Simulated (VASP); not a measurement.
# Band-edge properties of Rb2O, part 3 of 10

Aim: the gap of Rb2O, the masses at its band edges and their response to strain. The start is a computed cell from the Materials Project.

VASP 6.6.1, plane waves and PAW; the level of theory is named at each step.

So far, least gap on mesh and path (eV): step 3 (bands on a dense mesh) 0.357.

## (5) Bands with spin-orbit coupling

This step: LDA, spin-orbit coupling; plane waves and PAW (Rb_sv, O) (VASP 6.6.1).

Spin-orbit coupling can split and shift the band edges, more so for heavy elements, so the bands are solved again with spinors.

The input, INCAR:

```
SYSTEM = Rb2O
PREC = Accurate
ENCUT = 520
EDIFF = 1E-06
NELM = 100
ISMEAR = 0
SIGMA = 0.02
LREAL = .FALSE.
ALGO = Normal
GGA = CA
LNONCOLLINEAR = .TRUE.
MAGMOM = 0 0 0 0 0 0 0 0 0
NBANDS = 36
GGA_COMPAT = .FALSE.
LASPH = .TRUE.
LSORBIT = .TRUE.
LORBIT = 11
LWAVE = .FALSE.
LCHARG = .FALSE.
KPAR = 4
ISIF = 2
```

The input, POSCAR:

```
Rb2O
1.0
    2.1624879810      1.2485130180      5.9389880000
   -2.1624879810      1.2485130180      5.9389880000
    0.0000000000     -2.4970260360      5.9389880000
Rb O
2 1
Direct
    0.2671446482      0.2671446482      0.2671446482
    0.7328553518      0.7328553518      0.7328553518
    0.0000000000      0.0000000000      0.0000000000
```

The input, KPOINTS:

```
Automatic mesh
0
Gamma
8 8 8
0 0 0
```

The input, KPOINTS_OPT:

```
Line mode
16
Line-mode
Reciprocal
  0.00000000   0.00000000   0.00000000 GAMMA
  0.50000000   0.00000000   0.00000000 L

  0.50000000   0.00000000   0.00000000 L
  0.50000000   0.19612919  -0.19612919 B1

  0.80387081   0.50000000   0.19612919 B
  0.50000000   0.50000000   0.50000000 Z

  0.50000000   0.50000000   0.50000000 Z
  0.00000000   0.00000000   0.00000000 GAMMA

  0.00000000   0.00000000   0.00000000 GAMMA
  0.34806460   0.00000000  -0.34806460 X

  0.65193540   0.34806460   0.00000000 Q
  0.50000000   0.50000000   0.00000000 F

  0.50000000   0.50000000   0.00000000 F
  0.65193540   0.65193540   0.19612919 P1

  0.65193540   0.65193540   0.19612919 P1
  0.50000000   0.50000000   0.50000000 Z

  0.50000000   0.00000000   0.00000000 L
  0.80387081   0.34806460   0.34806460 P
```

The projector-augmented-wave data sets are Rb_sv and O (LDA family, release 64).

The run is started by

```
$ mpirun -np 4 vasp_ncl
```

The program printed:

```text
[... set-up lines as in an earlier step ...]
 entering main loop
       N       E                     dE             d eps       ncg     rms          rms(c)
DAV:   1     0.151307055608E+03    0.15131E+03   -0.10511E+04  4680   0.116E+03
DAV:   2    -0.371233816305E+01   -0.15502E+03   -0.14722E+03  6424   0.254E+02
DAV:   3    -0.162317192436E+02   -0.12519E+02   -0.12454E+02  6392   0.692E+01
DAV:   4    -0.166262984239E+02   -0.39458E+00   -0.39403E+00  7076   0.106E+01
DAV:   5    -0.166340860774E+02   -0.77877E-02   -0.77870E-02  6004   0.136E+00    0.115E+01
DAV:   6    -0.115312121590E+02    0.51029E+01   -0.23552E+01  5016   0.270E+01    0.861E+00
DAV:   7    -0.111679687499E+02    0.36324E+00   -0.26258E+00  5732   0.947E+00    0.381E+00
DAV:   8    -0.108835581094E+02    0.28441E+00   -0.50362E-01  5156   0.501E+00    0.796E-01
DAV:   9    -0.108846645892E+02   -0.11065E-02   -0.49188E-02  6000   0.118E+00    0.408E-01
DAV:  10    -0.108854341015E+02   -0.76951E-03   -0.68608E-03  5772   0.502E-01    0.206E-01
DAV:  11    -0.108864063626E+02   -0.97226E-03   -0.15568E-03  6404   0.212E-01    0.713E-02
DAV:  12    -0.108865870261E+02   -0.18066E-03   -0.11998E-03  5124   0.204E-01    0.852E-02
DAV:  13    -0.108865178478E+02    0.69178E-04   -0.66750E-04  5384   0.146E-01    0.184E-02
DAV:  14    -0.108865218283E+02   -0.39805E-05   -0.97261E-05  5164   0.684E-02    0.188E-02
DAV:  15    -0.108865142732E+02    0.75551E-05   -0.28706E-05  5088   0.309E-02    0.506E-03
DAV:  16    -0.108865150080E+02   -0.73478E-06   -0.39466E-06  5228   0.101E-02
   1 F= -.10886515E+02 E0= -.10886515E+02  d E =-.334750E-35  mag=     0.0000     0.0000     0.0000
 Start KPOINTS_OPT (optional k-point list driver)
k-point batch [1-65\144]
       N       E                     dE             ncg
DAV:   1    -0.703969308405E+04   -0.31750E+05     4680
DAV:   2    -0.160772857758E+05   -0.90376E+04     5996
DAV:   3    -0.168766350735E+05   -0.79935E+03     6504
DAV:   4    -0.169055768355E+05   -0.28942E+02     6964
DAV:   5    -0.169061700805E+05   -0.59324E+00     6184
DAV:   6    -0.169061817621E+05   -0.11682E-01     7028
DAV:   7    -0.169061819975E+05   -0.23538E-03     5928
DAV:   8    -0.169061820051E+05   -0.75717E-05     5172
DAV:   9    -0.169061820053E+05   -0.22260E-06     3924
[...]
k-point batch [131-144\144]
       N       E                     dE             ncg
DAV:   1     0.293482529539E+05   -0.11010E+05     1008
DAV:   2     0.274794995912E+05   -0.18688E+04     1268
DAV:   3     0.272976393001E+05   -0.18186E+03     1408
DAV:   4     0.272913501659E+05   -0.62891E+01     1536
DAV:   5     0.272911832680E+05   -0.16690E+00     1344
DAV:   6     0.272911798883E+05   -0.33798E-02     1528
DAV:   7     0.272911798030E+05   -0.85318E-04     1272
DAV:   8     0.272911798000E+05   -0.29237E-05     1120
DAV:   9     0.272911798000E+05   -0.66910E-07      832
```

Run time: 5.3 min. Hardware: 4 MPI ranks of Intel Xeon 6975P-C (Granite Rapids), shared host; peak memory 3.6 GiB; 21 min of CPU time.

OUTCAR, selected parts (step 5):

```text
   k-points           NKPTS =     65   k-points in BZ     NKDIM =     65   number of bands    NBANDS=     36

   NELECT =      24.0000    total number of electrons

 E-fermi :   0.2108

 k-point     1 :       0.0000    0.0000    0.0000
  band No.  band energies     occupation
    ...
     20      -0.8106      1.00000
     21      -0.4771      1.00000
     22      -0.4771      1.00000
     23      -0.4475      1.00000
     24      -0.4475      1.00000
     25       0.3792      0.00000
     26       0.3792      0.00000
     27       4.5574      0.00000
     28       4.5574      0.00000
     29       5.5927      0.00000
    ...

  Total       -1.1953723     -1.1953723     -0.4626378      0.0000000      0.0000000      0.0000000
  in kB      -19.9068849    -19.9068849     -7.7044432      0.0000000      0.0000000      0.0000000
  external PRESSURE =     -15.8394043 kB  Pullay stress =       0.0000000 kB

 POSITION                                       TOTAL-FORCE (eV/Angst)
 -----------------------------------------------------------------------------------
      0.00000      0.00000      4.75971         0.000000     -0.000000     -0.000671
      0.00000      0.00000     13.05726         0.000000      0.000000      0.000671
      0.00000      0.00000      0.00000         0.000000      0.000000      0.000000
 -----------------------------------------------------------------------------------
    total drift:                               -0.000000     -0.000000     -0.000000

  FREE ENERGIE OF THE ION-ELECTRON SYSTEM (eV)
  ---------------------------------------------------
  free  energy   TOTEN  =       -10.8865150080 eV

  energy  without entropy=      -10.8865150080  energy(sigma->0) =      -10.88651501

 Spin-Orbit-Coupling matrix elements
 Ion:    1  E_soc:     -0.0588526
 Ion:    2  E_soc:     -0.0588526
 Ion:    3  E_soc:     -0.0003528

 magnetization (x)
# of ion       s       p       d       tot
------------------------------------------
    1        0.000   0.000   0.000   0.000
    2        0.000   0.000   0.000   0.000
    3        0.000   0.000   0.000   0.000
--------------------------------------------------
tot          0.000   0.000   0.000   0.000

 magnetization (y)
# of ion       s       p       d       tot
------------------------------------------
    1        0.000   0.000   0.000   0.000
    2       -0.000   0.000   0.000  -0.000
    3        0.000   0.000   0.000   0.000
--------------------------------------------------
tot          0.000   0.000   0.000   0.000

 magnetization (z)
# of ion       s       p       d       tot
------------------------------------------
    1        0.000   0.000   0.000   0.000
    2        0.000   0.000   0.000   0.000
    3        0.000   0.000   0.000   0.000
--------------------------------------------------
tot          0.000   0.000   0.000   0.000

[... 7 parts as in an earlier step ...]

[... 9 further parts left out ...]
```

LASPH is switched on together with spin-orbit coupling, so the change from the scalar run holds both.

Numbers from this step:

- SCF cycles: 16
- bands: 36
- free energy (TOTEN): -10.89 eV
- Fermi energy: 0.2108 eV
- pressure: -1.584 GPa
- least gap on mesh and path: 0.3551 eV
- least direct gap on mesh and path: 0.8267 eV

The spin moment in the PAW sphere vanishes on all atoms.

On-site spin-orbit energy by atom:

| atom | on-site spin-orbit energy (eV) |
| --- | --- |
| Rb1 | -0.0589 |
| Rb2 | -0.0589 |
| O3 | -0.0004 |

Electronic bands along the path, in eV, zero at the valence-band top; v1 is the highest filled band, c1 the lowest empty one:

| point | v4 | v3 | v2 | v1 | c1 | c2 | c3 | c4 |
| --- | --- | --- | --- | --- | --- | --- | --- | --- |
| Γ | -0.50 | -0.50 | -0.47 | -0.47 | 0.36 | 0.36 | 4.53 | 4.53 |
| 0.47 of the way | -0.49 | -0.49 | -0.32 | -0.32 | 1.39 | 1.39 | 4.42 | 4.42 |
| L | -0.14 | -0.14 | -0.04 | -0.04 | 2.69 | 2.69 | 3.34 | 3.34 |
| 0.53 of the way | -0.18 | -0.18 | -0.12 | -0.12 | 2.77 | 2.77 | 3.39 | 3.39 |
| B1 | -0.23 | -0.23 | -0.12 | -0.12 | 2.96 | 2.96 | 3.57 | 3.57 |
| jump to B | -0.23 | -0.23 | -0.12 | -0.12 | 2.96 | 2.96 | 3.57 | 3.57 |
| 0.53 of the way | -0.45 | -0.45 | -0.26 | -0.26 | 2.04 | 2.04 | 4.18 | 4.18 |
| Z | -0.48 | -0.48 | -0.45 | -0.45 | 1.87 | 1.87 | 3.31 | 3.31 |
| 0.53 of the way | -0.49 | -0.49 | -0.46 | -0.46 | 0.89 | 0.89 | 4.28 | 4.28 |
| Γ | -0.50 | -0.50 | -0.47 | -0.47 | 0.36 | 0.36 | 4.53 | 4.53 |
| 0.53 of the way | -0.47 | -0.47 | -0.16 | -0.16 | 1.88 | 1.88 | 4.47 | 4.47 |
| X | -0.22 | -0.22 | -0.14 | -0.14 | 2.95 | 2.95 | 3.55 | 3.55 |
| jump to Q | -0.22 | -0.22 | -0.14 | -0.14 | 2.95 | 2.95 | 3.55 | 3.55 |
| 0.47 of the way | -0.18 | -0.18 | -0.04 | -0.04 | 2.78 | 2.78 | 3.52 | 3.52 |
| F | -0.15 | -0.15 | 0.00 | 0.00 | 2.59 | 2.59 | 3.42 | 3.42 |
| 0.47 of the way | -0.15 | -0.15 | -0.01 | -0.01 | 2.59 | 2.59 | 3.42 | 3.42 |
| P1 | -0.15 | -0.15 | -0.02 | -0.02 | 2.57 | 2.57 | 3.44 | 3.44 |
| 0.53 of the way | -0.41 | -0.41 | -0.34 | -0.34 | 1.97 | 1.97 | 4.12 | 4.12 |
| Z | -0.48 | -0.48 | -0.45 | -0.45 | 1.87 | 1.87 | 3.31 | 3.31 |
| jump to L | -0.14 | -0.14 | -0.04 | -0.04 | 2.69 | 2.69 | 3.34 | 3.34 |
| 0.47 of the way | -0.14 | -0.14 | -0.04 | -0.04 | 2.64 | 2.64 | 3.37 | 3.37 |
| P | -0.15 | -0.15 | -0.02 | -0.02 | 2.57 | 2.57 | 3.44 | 3.44 |

Of the projections kept (Rb, O), the largest for each band there; the rest of the weight can lie on other orbitals:

| point | v4 | v3 | v2 | v1 | c1 | c2 | c3 | c4 |
| --- | --- | --- | --- | --- | --- | --- | --- | --- |
| Γ | O 0.92 | O 0.92 | O 0.91 | O 0.91 | Rb 0.84 | Rb 0.84 | O 0.59 | O 0.59 |
| L | O 0.91 | O 0.91 | O 0.90 | O 0.90 | Rb 0.80 | Rb 0.80 | Rb 0.97 | Rb 0.97 |
| B1 | O 0.89 | O 0.89 | O 0.92 | O 0.92 | Rb 0.94 | Rb 0.94 | Rb 0.91 | Rb 0.91 |
| B | O 0.89 | O 0.89 | O 0.92 | O 0.92 | Rb 0.94 | Rb 0.94 | Rb 0.91 | Rb 0.91 |
| Z | O 0.92 | O 0.92 | O 0.92 | O 0.92 | O 0.62 | O 0.62 | Rb 0.76 | Rb 0.76 |
| Γ | O 0.92 | O 0.92 | O 0.91 | O 0.91 | Rb 0.84 | Rb 0.84 | O 0.59 | O 0.59 |

## (6) Effective masses with spin-orbit coupling

The masses are taken again with the coupling, at the edges of the step before.

Edit INCAR of step 5 so:

```diff
@@ -3,3 +3,3 @@
 ENCUT = 520
-EDIFF = 1E-06
+EDIFF = 1E-08
 NELM = 100
@@ -20,2 +20 @@
 KPAR = 4
-ISIF = 2
```

POSCAR is that of step 5.

KPOINTS is that of step 5.

The input, KPOINTS_OPT:

```
points round the band edges
26
Reciprocal
  0.5000000000   0.5000000000   0.0000000000 1
  0.0000000000   0.0000000000   0.0000000000 1
  0.4972466348   0.5027533652   0.0000000000 1
  0.5027533652   0.4972466348  -0.0000000000 1
  0.4984103439   0.4984103439   0.0031793123 1
  0.5015896561   0.5015896561  -0.0031793123 1
  0.4924382456   0.4924382456  -0.0075617544 1
  0.5075617544   0.5075617544   0.0075617544 1
  0.4896748805   0.5103251195   0.0000000000 1
  0.5103251195   0.4896748805  -0.0000000000 1
  0.4940387895   0.4940387895   0.0119224211 1
  0.5059612105   0.5059612105  -0.0119224211 1
  0.4716434211   0.4716434211  -0.0283565789 1
  0.5283565789   0.5283565789   0.0283565789 1
 -0.0027533652   0.0027533652   0.0000000000 1
  0.0027533652  -0.0027533652  -0.0000000000 1
 -0.0015896561  -0.0015896561   0.0031793123 1
  0.0015896561   0.0015896561  -0.0031793123 1
 -0.0075617544  -0.0075617544  -0.0075617544 1
  0.0075617544   0.0075617544   0.0075617544 1
 -0.0103251195   0.0103251195   0.0000000000 1
  0.0103251195  -0.0103251195  -0.0000000000 1
 -0.0059612105  -0.0059612105   0.0119224211 1
  0.0059612105   0.0059612105  -0.0119224211 1
 -0.0283565789  -0.0283565789  -0.0283565789 1
  0.0283565789   0.0283565789   0.0283565789 1
```

The run is started by

```
$ mpirun -np 4 vasp_ncl
```

The program printed:

```text
[... set-up lines as in an earlier step ...]
 entering main loop
       N       E                     dE             d eps       ncg     rms          rms(c)
[... 15 cycles as in an earlier step ...]
DAV:  16    -0.108865150097E+02   -0.73646E-06   -0.39635E-06  5516   0.101E-02    0.216E-03
DAV:  17    -0.108865149745E+02    0.35239E-07   -0.13878E-07  6208   0.211E-03    0.123E-03
DAV:  18    -0.108865149685E+02    0.59301E-08   -0.41397E-08  5260   0.125E-03
   1 F= -.10886515E+02 E0= -.10886515E+02  d E =-.314466E-35  mag=    -0.0000     0.0000    -0.0000
 Start KPOINTS_OPT (optional k-point list driver)
k-point batch [1-26\26]
       N       E                     dE             ncg
DAV:   1    -0.241965191020E+04   -0.12036E+05     1872
DAV:   2    -0.602692318659E+04   -0.36073E+04     2456
DAV:   3    -0.632522204363E+04   -0.29830E+03     2480
DAV:   4    -0.633659159592E+04   -0.11370E+02     2784
DAV:   5    -0.633681182962E+04   -0.22023E+00     2388
DAV:   6    -0.633681614539E+04   -0.43158E-02     2800
DAV:   7    -0.633681623194E+04   -0.86554E-04     2392
DAV:   8    -0.633681623448E+04   -0.25423E-05     2776
DAV:   9    -0.633681623452E+04   -0.36462E-07     1876
DAV:  10    -0.633681623452E+04    0.20100E-09     1520
```

Run time: 3.4 min. Hardware: 4 MPI ranks; peak memory 3.6 GiB.

OUTCAR, selected parts (step 6):

```text
   NELECT =      24.0000    total number of electrons

 E-fermi :   0.2108

 k-point     1 :       0.0000    0.0000    0.0000
  band No.  band energies     occupation
    ...
     20      -0.8109      1.00000
     21      -0.4774      1.00000
     22      -0.4774      1.00000
     23      -0.4477      1.00000
     24      -0.4477      1.00000
     25       0.3793      0.00000
     26       0.3793      0.00000
     27       4.5572      0.00000
     28       4.5572      0.00000
     29       5.5927      0.00000
    ...

  Total       -1.1944846     -1.1944846     -0.4605643      0.0000000      0.0000000      0.0000000
  in kB      -19.8921021    -19.8921021     -7.6699127      0.0000000      0.0000000      0.0000000
  external PRESSURE =     -15.8180390 kB  Pullay stress =       0.0000000 kB

 POSITION                                       TOTAL-FORCE (eV/Angst)
 -----------------------------------------------------------------------------------
      0.00000      0.00000      4.75971         0.000000      0.000000     -0.000791
      0.00000      0.00000     13.05726         0.000000      0.000000      0.000791
      0.00000      0.00000      0.00000         0.000000     -0.000000     -0.000000
 -----------------------------------------------------------------------------------
    total drift:                               -0.000000     -0.000000     -0.000000

  FREE ENERGIE OF THE ION-ELECTRON SYSTEM (eV)
  ---------------------------------------------------
  free  energy   TOTEN  =       -10.8865149685 eV

  energy  without entropy=      -10.8865149685  energy(sigma->0) =      -10.88651497

 Spin-Orbit-Coupling matrix elements
 Ion:    1  E_soc:     -0.0588530
 Ion:    2  E_soc:     -0.0588530
 Ion:    3  E_soc:     -0.0003528

 magnetization (x)
# of ion       s       p       d       tot
------------------------------------------
    1        0.000  -0.000  -0.000  -0.000
    2        0.000  -0.000  -0.000  -0.000
    3       -0.000   0.000   0.000  -0.000
--------------------------------------------------
tot         -0.000  -0.000  -0.000  -0.000

 magnetization (y)
# of ion       s       p       d       tot
------------------------------------------
    1        0.000   0.000   0.000   0.000
    2        0.000   0.000   0.000   0.000
    3        0.000   0.000   0.000   0.000
--------------------------------------------------
tot          0.000   0.000   0.000   0.000

[... 9 parts as in an earlier step ...]

[... 9 further parts left out ...]
```

Numbers from this step:

* SCF cycles: 18
* pressure: -1.582 GPa

The spin moment in the PAW sphere vanishes on all atoms.

On-site spin-orbit energy by atom:

| atom | on-site spin-orbit energy (eV) |
| --- | --- |
| Rb1 | -0.0589 |
| Rb2 | -0.0589 |
| O3 | -0.0004 |

Central differences; holes have negative curvature. Effective masses along the Cartesian axes:

| edge | band from the gap | direction | step (Å⁻¹) | mass (electron masses) |
| --- | --- | --- | --- | --- |
| VBM | -1 | x | 0.008 | -5.094 |
| VBM | -2 | x | 0.008 | -5.094 |
| VBM | -1 | y | 0.008 | -1.742 |
| VBM | -2 | y | 0.008 | -1.742 |
| VBM | -1 | z | 0.008 | -9.332 |
| VBM | -2 | z | 0.008 | -9.332 |
| VBM | -1 | x | 0.03 | -5.102 |
| VBM | -2 | x | 0.03 | -5.102 |
| VBM | -1 | y | 0.03 | -1.744 |
| VBM | -2 | y | 0.03 | -1.744 |
| VBM | -1 | z | 0.03 | -9.388 |
| VBM | -2 | z | 0.03 | -9.388 |
| CBM | 1 | x | 0.008 | 0.3101 |
| CBM | 2 | x | 0.008 | 0.3101 |
| CBM | 1 | y | 0.008 | 0.3101 |
| CBM | 2 | y | 0.008 | 0.3101 |
| CBM | 1 | z | 0.008 | 0.3778 |
| CBM | 2 | z | 0.008 | 0.3778 |
| CBM | 1 | x | 0.03 | 0.3127 |
| CBM | 2 | x | 0.03 | 0.3127 |
| CBM | 1 | y | 0.03 | 0.3127 |
| CBM | 2 | y | 0.03 | 0.3127 |
| CBM | 1 | z | 0.03 | 0.3791 |
| CBM | 2 | z | 0.03 | 0.3791 |

[end of part 3 of 10]

[Lines on the potential files, build, host, timing and source positions are cut from VASP's logs without a mark.]

[Logs are printed without paths, hosts, clocks, repeated set-up lines and the standing remarks that a program may print on its own settings, such as how far it seeks lower states.]

[Hosts, paths, dates, database ids (printed as entryN), source tags and the programs' standing remarks are cut or masked in the printed files.]

[In band tables of VASP the shares of atoms and orbitals are scaled to a sum of 1 inside the atoms' spheres.]
